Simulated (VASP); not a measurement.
## A VASP study of Lithium (r2SCAN + rVV10): structure first, properties next

Aim: relax Lithium, then compute properties on the relaxed cell. The steps: full relaxation (r2SCAN + rVV10), second relaxation, single point with fields (r2SCAN + rVV10), bands along the symmetry lines (r2SCAN + rVV10), total and projected DOS (r2SCAN + rVV10) and core-level energies (r2SCAN + rVV10). Left out of this account: 8 further runs (phonons: it ended without a result to show; self-consistent run: a volume scan without its fit). The start is a cell from a database of measured crystal structures.

Program: VASP 6.6.1. Level of theory: r2SCAN with rVV10; plane waves and PAW (Li_sv). Results are calculated unless marked as measured.

### 1. Starting point

Before any relaxation, the start is as follows. The structure is cubic, space group Im-3m (No. 229). Conventional cell: a = 3.509 Å, b = 3.509 Å, c = 3.509 Å, α = 90.00°, β = 90.00°, γ = 90.00°. Li has 8 Li at 3.04 Å nearest.

### 2. Full relaxation (r2SCAN + rVV10)

The start need not lie at this functional's minimum. ISIF = 3 frees volume, shape and positions, and EDIFFG sets the threshold on forces and stress at which the search stops. r2SCAN adds the kinetic-energy density, costs more than a GGA and is run with LASPH. LUSE_VDW switches on a nonlocal correlation term for dispersion.

INCAR

```
SYSTEM = Li
PREC = Accurate
ENCUT = 650
EDIFF = 1E-06
NELM = 100
ISMEAR = 1
SIGMA = 0.2
LREAL = .FALSE.
ALGO = Normal
METAGGA = R2SCAN
LUSE_VDW = .TRUE.
IVDW_NL = 2
BPARAM = 11.95
CPARAM = 0.0093
LASPH = .TRUE.
NBANDS = 7
LORBIT = 11
LWAVE = .FALSE.
LCHARG = .FALSE.
KPAR = 2
IBRION = 2
NSW = 60
ISIF = 3
EDIFFG = -0.01
```

POSCAR

```
Li
1.0
   -1.7546500000      1.7546500000      1.7546500000
    1.7546500000     -1.7546500000      1.7546500000
    1.7546500000      1.7546500000     -1.7546500000
Li
1
Direct
    0.0000000000      0.0000000000      0.0000000000
```

KPOINTS

```
Automatic mesh
0
Gamma
11 11 11
0 0 0
```

The projector-augmented-wave data sets are Li_sv (PBE family, release 64).

The run is started by

```console
> mpirun -np 2 vasp_std
```

The program printed:

```text
[banner, memory and clock lines left out]
running    2 mpi-ranks, on    1 nodes
 distrk:  each k-point on    1 cores,    2 groups
 distr:  one band on    1 cores,    1 groups

 POSCAR found type information on POSCAR Li
 POSCAR found :  1 types and       1 ions
|                                                                             |
|               ----> ADVICE to this user running VASP <----                  |
|                                                                             |
|     You have switched on vdW-DFT.                                           |
|     This routine was written and supplied by Jiri Klimes. We recommend      |
|     that you carefully read and cite the following publications:            |
|       J. Klimes, D.R. Bowler, A. Michelides                                 |
|          J. Phys.: Cond Matt. 22 022201 (2010)                              |
|       J. Klimes, D.R. Bowler, A. Michelides                                 |
|          Phys. Rev. B. 83, 195131 (2011)                                    |
|     and references therein.                                                 |
|                                                                             |

|                                                                             |
|               ----> ADVICE to this user running VASP <----                  |
|                                                                             |
|     You enforced a specific xc type in the INCAR file but a different       |
|     [... a line on the potential file left out ...]
|     I HOPE YOU KNOW WHAT YOU ARE DOING!                                     |
|                                                                             |

 LDA part: xc-table for (None), standard interpolation
 POSCAR, INCAR and KPOINTS ok, starting setup
 FFT: planning ... GRIDC
 FFT: planning ... GRID_SOFT
 FFT: planning ... GRID
 WAVECAR not read
 entering main loop
       N       E                     dE             d eps       ncg     rms          rms(c)
Total rVV10 correction in eV:      0.0869194     3.0000000
Total rVV10 correction in eV:      0.0869194     3.0000000
DAV:   1    -0.100818079440E+00   -0.10082E+00   -0.82045E+02   784   0.349E+02
DAV:   2    -0.248070862685E+01   -0.23799E+01   -0.23365E+01  1141   0.465E+01
DAV:   3    -0.256967008848E+01   -0.88961E-01   -0.88958E-01   896   0.639E+00
DAV:   4    -0.257112556029E+01   -0.14555E-02   -0.14555E-02  1085   0.848E-01
DAV:   5    -0.257112917895E+01   -0.36187E-05   -0.36187E-05   973   0.413E-02    0.109E-01
Total rVV10 correction in eV:      0.0867588     2.9999999
Total rVV10 correction in eV:      0.0867588     2.9999999
DAV:   6    -0.229751819542E+01    0.27361E+00   -0.12967E-01  1183   0.214E+00    0.258E-01
Total rVV10 correction in eV:      0.0868771     2.9999999
Total rVV10 correction in eV:      0.0868771     2.9999999
DAV:   7    -0.229769715847E+01   -0.17896E-03   -0.26805E-04   847   0.184E-01    0.302E-01
Total rVV10 correction in eV:      0.0864427     2.9999999
Total rVV10 correction in eV:      0.0864427     2.9999999
DAV:   8    -0.230017563805E+01   -0.24785E-02   -0.35024E-03   798   0.450E-01    0.152E-02
Total rVV10 correction in eV:      0.0864563     2.9999999
Total rVV10 correction in eV:      0.0864563     2.9999999
DAV:   9    -0.230026762859E+01   -0.91991E-04   -0.98710E-05  1029   0.103E-01    0.101E-02
Total rVV10 correction in eV:      0.0864738     2.9999999
Total rVV10 correction in eV:      0.0864738     2.9999999
DAV:  10    -0.230039246028E+01   -0.12483E-03   -0.11019E-04   840   0.558E-02    0.591E-03
Total rVV10 correction in eV:      0.0864750     2.9999999
Total rVV10 correction in eV:      0.0864750     2.9999999
DAV:  11    -0.230043292682E+01   -0.40467E-04   -0.10881E-05  1036   0.200E-02    0.580E-03
Total rVV10 correction in eV:      0.0864681     2.9999999
Total rVV10 correction in eV:      0.0864681     2.9999999
DAV:  12    -0.230051040031E+01   -0.77473E-04   -0.37882E-05   798   0.329E-02    0.170E-03
Total rVV10 correction in eV:      0.0864657     2.9999999
Total rVV10 correction in eV:      0.0864657     2.9999999
DAV:  13    -0.230054665193E+01   -0.36252E-04   -0.95916E-06   833   0.176E-02    0.373E-04
Total rVV10 correction in eV:      0.0864670     2.9999999
Total rVV10 correction in eV:      0.0864670     2.9999999
DAV:  14    -0.230054521679E+01    0.14351E-05   -0.10764E-07   833   0.250E-03    0.189E-04
Total rVV10 correction in eV:      0.0864674     2.9999999
Total rVV10 correction in eV:      0.0864674     2.9999999
DAV:  15    -0.230054542097E+01   -0.20418E-06   -0.35298E-09   434   0.491E-04
Total rVV10 correction in eV:      0.0864673     2.9999999
Total rVV10 correction in eV:      0.0864673     2.9999999
   1 F= -.23005454E+01 E0= -.23004693E+01  d E =-.230055E+01
 curvature:   0.00 expect dE= 0.000E+00 dE for cont linesearch  0.000E+00
 trial: gam= 0.00000 g(F)=  0.235E-63 g(S)=  0.885E-03 ort = 0.000E+00 (trialstep = 0.100E+01)
 search vector abs. value=  0.885E-03
 bond charge predicted
       N       E                     dE             d eps       ncg     rms          rms(c)
Total rVV10 correction in eV:      0.0864864     2.9999999
Total rVV10 correction in eV:      0.0864864     2.9999999
DAV:   1    -0.230165541129E+01   -0.11102E-02   -0.81161E-03   938   0.719E-01    0.195E-01
Total rVV10 correction in eV:      0.0864656     3.0000000
Total rVV10 correction in eV:      0.0864656     3.0000000
DAV:   2    -0.230142695522E+01    0.22846E-03   -0.12622E-03   826   0.294E-01    0.132E-01
Total rVV10 correction in eV:      0.0863873     3.0000000
Total rVV10 correction in eV:      0.0863873     3.0000000
DAV:   3    -0.230127555767E+01    0.15140E-03   -0.18400E-04  1127   0.874E-02    0.400E-02
Total rVV10 correction in eV:      0.0864051     3.0000000
Total rVV10 correction in eV:      0.0864051     3.0000000
DAV:   4    -0.230126561100E+01    0.99467E-05   -0.20718E-05   875   0.419E-02    0.321E-03
Total rVV10 correction in eV:      0.0864047     3.0000000
Total rVV10 correction in eV:      0.0864047     3.0000000
DAV:   5    -0.230124995115E+01    0.15660E-04   -0.74304E-06   798   0.223E-02    0.324E-03
Total rVV10 correction in eV:      0.0864050     3.0000000
Total rVV10 correction in eV:      0.0864050     3.0000000
DAV:   6    -0.230124036116E+01    0.95900E-05   -0.13751E-06   973   0.724E-03    0.264E-03
Total rVV10 correction in eV:      0.0864071     3.0000000
Total rVV10 correction in eV:      0.0864071     3.0000000
DAV:   7    -0.230122010162E+01    0.20260E-04   -0.32822E-06   798   0.979E-03    0.978E-04
Total rVV10 correction in eV:      0.0864077     3.0000000
Total rVV10 correction in eV:      0.0864077     3.0000000
DAV:   8    -0.230121205630E+01    0.80453E-05   -0.48593E-07   917   0.408E-03    0.271E-04
Total rVV10 correction in eV:      0.0864077     3.0000000
Total rVV10 correction in eV:      0.0864077     3.0000000
DAV:   9    -0.230121116151E+01    0.89480E-06   -0.12026E-08   413   0.930E-04
Total rVV10 correction in eV:      0.0864076     3.0000000
Total rVV10 correction in eV:      0.0864076     3.0000000
   2 F= -.23012112E+01 E0= -.23011254E+01  d E =-.665741E-03
[...]
3 F= -.23012781E+01 E0= -.23011681E+01  d E =-.732707E-03
[...]
4 F= -.23012157E+01 E0= -.23010971E+01  d E =-.670281E-03
 curvature:  -2.30 expect dE=-0.890E-04 dE for cont linesearch -0.890E-04
 ZBRENT: increasing intervall
 opt :   6.3013  next Energy=    -2.301557 (dE=-0.101E-02)
 bond charge predicted
       N       E                     dE             d eps       ncg     rms          rms(c)
Total rVV10 correction in eV:      0.0862243     3.0000004
Total rVV10 correction in eV:      0.0862243     3.0000004
DAV:   1    -0.230236965712E+01   -0.11543E-02   -0.22357E-02  1008   0.116E+00    0.319E-01
Total rVV10 correction in eV:      0.0861853     3.0000004
Total rVV10 correction in eV:      0.0861853     3.0000004
DAV:   2    -0.230160915513E+01    0.76050E-03   -0.19894E-03   812   0.368E-01    0.206E-01
Total rVV10 correction in eV:      0.0860775     3.0000004
Total rVV10 correction in eV:      0.0860775     3.0000004
DAV:   3    -0.230122718824E+01    0.38197E-03   -0.29817E-04  1036   0.144E-01    0.343E-02
Total rVV10 correction in eV:      0.0860934     3.0000004
Total rVV10 correction in eV:      0.0860934     3.0000004
DAV:   4    -0.230123169573E+01   -0.45075E-05   -0.51479E-05   833   0.664E-02    0.224E-03
Total rVV10 correction in eV:      0.0860904     3.0000004
Total rVV10 correction in eV:      0.0860904     3.0000004
DAV:   5    -0.230118534162E+01    0.46354E-04   -0.56682E-06   826   0.194E-02    0.269E-03
Total rVV10 correction in eV:      0.0860907     3.0000004
Total rVV10 correction in eV:      0.0860907     3.0000004
DAV:   6    -0.230116474073E+01    0.20601E-04   -0.37505E-07  1036   0.441E-03    0.116E-03
Total rVV10 correction in eV:      0.0860914     3.0000004
Total rVV10 correction in eV:      0.0860914     3.0000004
DAV:   7    -0.230114552389E+01    0.19217E-04   -0.12208E-07   770   0.220E-03    0.220E-04
Total rVV10 correction in eV:      0.0860915     3.0000004
Total rVV10 correction in eV:      0.0860915     3.0000004
DAV:   8    -0.230114293760E+01    0.25863E-05   -0.28864E-09   392   0.435E-04    0.746E-05
Total rVV10 correction in eV:      0.0860915     3.0000004
Total rVV10 correction in eV:      0.0860915     3.0000004
DAV:   9    -0.230114231033E+01    0.62727E-06   -0.15743E-09   392   0.226E-04
Total rVV10 correction in eV:      0.0860916     3.0000004
Total rVV10 correction in eV:      0.0860916     3.0000004
   5 F= -.23011423E+01 E0= -.23010065E+01  d E =-.596889E-03
 curvature:  -8.81 expect dE=-0.127E-03 dE for cont linesearch -0.127E-03
 trial: gam=-0.11150 g(F)=  0.199E-62 g(S)=  0.145E-04 ort = 0.113E-03 (trialstep = 0.206E+01)
 search vector abs. value=  0.236E-06
 reached required accuracy - stopping structural energy minimisation
```

Wall time 2.4 min (2 MPI ranks of Intel Xeon 6975P-C (Granite Rapids), shared host); peak memory 0.48 GiB; 4.8 min of CPU time.

The logs omit lines about the potential files and the build; timing stands in the text.

OUTCAR, selected parts (step 2):

```text
ion  position               nearest neighbor table
   1  0.000  0.000  0.000-

  LATTYP: Found a body centered cubic cell.
 ALAT       =     3.5093000000

 Subroutine GETGRP returns: Found 48 space group operations
 (whereof 48 operations were pure point group operations)

The static configuration has the point symmetry O_h .

 Found     56 irreducible k-points:

   k-points           NKPTS =     56   k-points in BZ     NKDIM =     56   number of bands    NBANDS=      7

   dimension x,y,z NGX =    28 NGY =   28 NGZ =   28
   dimension x,y,z NGXF=    56 NGYF=   56 NGZF=   56

   ENCUT  =  650.0 eV  47.77 Ry    6.91 a.u.   6.32  6.32  6.32*2*pi/ulx,y,z

   NELECT =       3.0000    total number of electrons

 k-points in reciprocal lattice and weights: Automatic mesh
   0.00000000  0.00000000  0.00000000       0.001
   0.09090909  0.00000000  0.00000000       0.009
   0.18181818  0.00000000  0.00000000       0.009
   0.27272727  0.00000000  0.00000000       0.009
   0.36363636  0.00000000  0.00000000       0.009
   0.45454545  0.00000000  0.00000000       0.009
   0.09090909  0.09090909  0.00000000       0.018
   0.18181818  0.09090909  0.00000000       0.036
   0.27272727  0.09090909  0.00000000       0.036
[...]
-0.45454545 -0.45454545  0.36363636       0.006
  -0.45454545  0.45454545  0.45454545       0.005

 average (electrostatic) potential at core
       1 -69.1927

 E-fermi :   0.6829

 k-point     1 :       0.0000    0.0000    0.0000
  band No.  band energies     occupation
      1     -47.3451      2.00000
      2      -3.2376      2.00000
      3      17.0506      0.00000
      4      17.0506      0.00000
      5      17.0509      0.00000
      6      21.3041      0.00000
      7      21.3046      0.00000

 k-point     2 :       0.0909    0.0000    0.0000
  band No.  band energies     occupation
      1     -47.3436      2.00000
      2      -3.0675      2.00000
      3      15.6750      0.00000
      4      16.1512      0.00000
      5      16.7010      0.00000
      6      19.7064      0.00000
      7      19.7268      0.00000

 k-point     3 :       0.1818    0.0000    0.0000
  band No.  band energies     occupation
      1     -47.3391      2.00000
      2      -2.5542      2.00000
      3      12.5611      0.00000
      4      14.7125      0.00000
      5      15.8308      0.00000
      6      17.9426      0.00000
      7      18.9658      0.00000

  Total       -0.0099960     -0.0099960     -0.0099960      0.0000000      0.0000000      0.0000000
  in kB       -0.7966125     -0.7966125     -0.7966125      0.0000000      0.0000000      0.0000000
  external PRESSURE =      -0.7966125 kB  Pullay stress =       0.0000000 kB

  energy-cutoff  :      650.00
  volume of cell :       20.10
      direct lattice vectors                 reciprocal lattice vectors
    -1.712944650  1.712944650  1.712944650     0.000000000  0.291895012  0.291895012
     1.712944650 -1.712944650  1.712944650     0.291895012  0.000000000  0.291895012
     1.712944650  1.712944650 -1.712944650     0.291895012  0.291895012  0.000000000

 POSITION                                       TOTAL-FORCE (eV/Angst)
 -----------------------------------------------------------------------------------
      0.00000     -0.00000      0.00000         0.000000     -0.000000     -0.000000
 -----------------------------------------------------------------------------------
    total drift:                               -0.000000     -0.000000     -0.000000

  FREE ENERGIE OF THE ION-ELECTRON SYSTEM (eV)
  ---------------------------------------------------
  free  energy   TOTEN  =        -2.3011423103 eV

  energy  without entropy=       -2.3007350030  energy(sigma->0) =       -2.30100654

 reached required accuracy - stopping structural energy minimisation

 total charge
# of ion       s       p       d       tot
------------------------------------------
    1        2.032   0.016   0.000   2.048

[... 3 further parts left out ...]
```

This run has no spin polarisation. Its electron count is odd, so without a moment it is a metal by construction. The k-mesh is coarse for a metal. The PAW data sets were made with PBE, which is usual practice but a small mismatch for other functionals. The run keeps the 48 symmetry operations of its start, so it cannot find a distortion of lower symmetry.

Relaxation path:

```tsv
step	energy less that of the first step (eV)	largest force (eV/Å)	pressure (GPa)	volume (Å³)
1	0.0000	0.0000	-0.58	21.61
2	-0.0007	0.0000	-0.48	21.37
3	-0.0007	0.0000	-0.10	20.65
4	-0.0007	0.0000	-0.13	20.46
5	-0.0006	0.0000	-0.08	20.10
```

```tsv
conventional cell, symmetrised	before	after	change
a (Å)	3.509	3.426	-2.4 %
b (Å)	3.509	3.426	-2.4 %
c (Å)	3.509	3.426	-2.4 %
volume (Å³/atom)	21.61	20.10	-7.0 %
```

The relaxed structure:

```xyz
1
Lattice="-1.7129 1.7129 1.7129 1.7129 -1.7129 1.7129 1.7129 1.7129 -1.7129" Properties=species:S:1:pos:R:3 pbc="T T T"
Li    0.0000    0.0000    0.0000
```

Numbers from this step:

* electrons: 3
* bands: 7
* irreducible k-points: 56
* symmetry operations: 48
* free energy (TOTEN): -2.301 eV
* energy at zero smearing: -2.301 eV
* Fermi energy: 0.6829 eV
* pressure: -0.07966 GPa
* metallic: yes
* SCF cycles over all ionic steps: 57

It ends with forces that vanish by symmetry and a pressure of -0.08 GPa. The volume lies -7.0 % from that of the database's start, which holds the thermal and zero-point expansion of its experiment.

[end of part 1 of 3]

[Lines on the potential files, build, host, timing and source positions are cut from VASP's logs without a mark.]

[Logs are printed without paths, hosts, clocks, repeated set-up lines and the standing remarks that a program may print on its own settings, such as how far it seeks lower states.]

[Hosts, paths, dates, database ids (printed as entryN), source tags and the programs' standing remarks are cut or masked in the printed files.]

[A measured line is paired with the nearest computed mode of its activity, which favours agreement.]

[In band tables of VASP the shares of atoms and orbitals are scaled to a sum of 1 inside the atoms' spheres.]
